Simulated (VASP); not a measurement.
Write the native input for VASP 6.6.1 that does the following.

```
Task                   : single point
Functional             : LDA
Potentials or basis    : VASP PAW LDA potentials, release 64 (Sb, Pb_d)
Cutoff                 : 520 eV
k mesh                 : 10 × 10 × 6
Occupations            : fermi-dirac, width 0.1 eV
Spin                   : no spin polarisation
Dipole correction      : no
Further INCAR settings : ALGO = Normal; EDIFF = 1e-07; NBANDS = 16
```

The structure of SbPb lies in POSCAR:

```
SbPb
1.0
    2.0758210000     -2.6803290000      0.0000000000
    2.0758210000      2.6803290000      0.0000000000
    0.0000000000      0.0000000000      5.4534750000
Sb Pb
1 1
Direct
    0.5000000000      0.5000000000      0.5000000000
    0.0000000000      0.0000000000      0.0000000000
```

One way to write it, as run:

INCAR

```
SYSTEM = SbPb
  PREC = Accurate
  ENCUT = 520
  EDIFF = 1E-7
  ISMEAR = -1
  SIGMA = 0.1
  LREAL = .False.
  LASPH = .True.
  NELM = 100
  ALGO = Normal
  ISIF = 2
  LWAVE = .False.
  LCHARG = .False.
  NBANDS = 16
```

KPOINTS

```
Automatic mesh
0
Gamma
  10 10 6
  0 0 0
```

Potentials or basis: VASP PAW LDA potentials, release 64 (Sb, Pb_d).

Run with:

```console
$ cat potpaw_LDA.64/Sb/POTCAR potpaw_LDA.64/Pb_d/POTCAR > POTCAR
$ mpirun -np 1 vasp_std > vasp.out
```

Results of the run:

| Property | Result |
| --- | --- |
| Pressure | -4.7 GPa |

Run time: 88 s on 1 thread of AMD EPYC 7R43 64-Core Processor (Zen 3), with other jobs on the host, peak memory 0.21 GiB.
